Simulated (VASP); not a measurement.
## LuNi2B2C: pressure against volume, fitted and tested on a withheld row

System: LuNi2B2C, 1 Lu, 2 Ni, 2 B and 1 C in the cell, space group I4/mmm. From the study “A VASP study of LuNi2B2C (optB86b-vdW + U): structure first, properties next”.

Method: optB86b-vdW, DFT+U (Ni d 5 eV), zero-moment start, 4f electrons in the core; plane waves and PAW (Lu_3, Ni, B, C) (VASP 6.6.1). Settings shared by all rows: PAW release PBE 64, 7×7×7 k-mesh, ENCUT 520 eV, ISMEAR 0, SIGMA 0.05 eV. At optB86b-vdW + U the magnetic starts gave no state below the non-magnetic one; other levels were not tested for magnetism. Spin-orbit coupling is left out, and with elements this heavy it would split and shift bands near the Fermi level. With an odd electron count and no spin the cell is a metal by construction. No search among competing phases was made, and a listed structure need not be the one stable at ambient conditions. All values are for a static lattice at zero temperature.

Each row is one run; the cell is scaled evenly and the fractional positions agree within 0.0002.

The table, with one value held back:

| volume (Å³/atom) | pressure (GPa) |
| --- | --- |
| 9.4604 | 14.68 |
| 9.6617 | 9.25 |
| 9.863 | 4.42 |
| 10.064 | 0.04 |
| 10.266 | ? |
| 10.467 | -7.47 |
| 10.668 | -10.65 |

Q: Fit the rows given and predict the pressure at volume = 10.266 Å³/atom.

**Law.** The bulk modulus is B = −dP/d ln V, and it changes with volume, so the pressure is fitted as a parabola in u = ln(V/10.064). In symbols, P = c0 + c1 u + c2 u², with pressure in GPa.

**Fit.** Least squares on 6 rows gives c0 = 0.024948, c1 = -208.916 and c2 = 446.728.

| volume (Å³/atom) | u | computed | fit | computed − fit |
| --- | --- | --- | --- | --- |
| 9.4604 | -0.06185 | 14.68 | 14.655 | 0.025 |
| 9.6617 | -0.040795 | 9.25 | 9.291 | -0.041 |
| 9.863 | -0.020174 | 4.42 | 4.422 | -0.002 |
| 10.064 | 0 | 0.04 | 0.025 | 0.015 |
| 10.467 | 0.039263 | -7.47 | -7.489 | 0.019 |
| 10.668 | 0.058284 | -10.65 | -10.634 | -0.016 |

At V = 10.064, where u = 0, the slope gives B = −dP/d ln V = 209 GPa. The fit crosses zero pressure at u = 1.2e-4, V = 10.07 Å³/atom.

Shape and fractional positions are held, so this modulus can lie above that of a cell free to relax.

**Prediction.** At volume = 10.266 Å³/atom, u = 0.019873, so the law predicts -3.950 GPa. The computed value is -3.89 GPa, 0.060 above the prediction (1.5 % of it). The row lies between fitted rows, so this is an interpolation. The miss is 2.6 times the rms residual of the fit, 0.023.

Measured cost of this study's runs, whether or not they are used above (VASP, SCF, optB86b-vdW+U, spin-polarised, LuNi2B2C, 6 atoms, k-mesh 7×7×7, cutoff 520 eV): 7 runs, 48 to 60 s each, on 8 MPI ranks of Intel Xeon 6975P-C (Granite Rapids), shared host.

[Hosts, paths, dates, database ids (printed as entryN), source tags and the programs' standing remarks are cut or masked in the printed files.]

[A measured line is paired with the nearest computed mode of its activity, which favours agreement.]

[In band tables of VASP the shares of atoms and orbitals are scaled to a sum of 1 inside the atoms' spheres.]
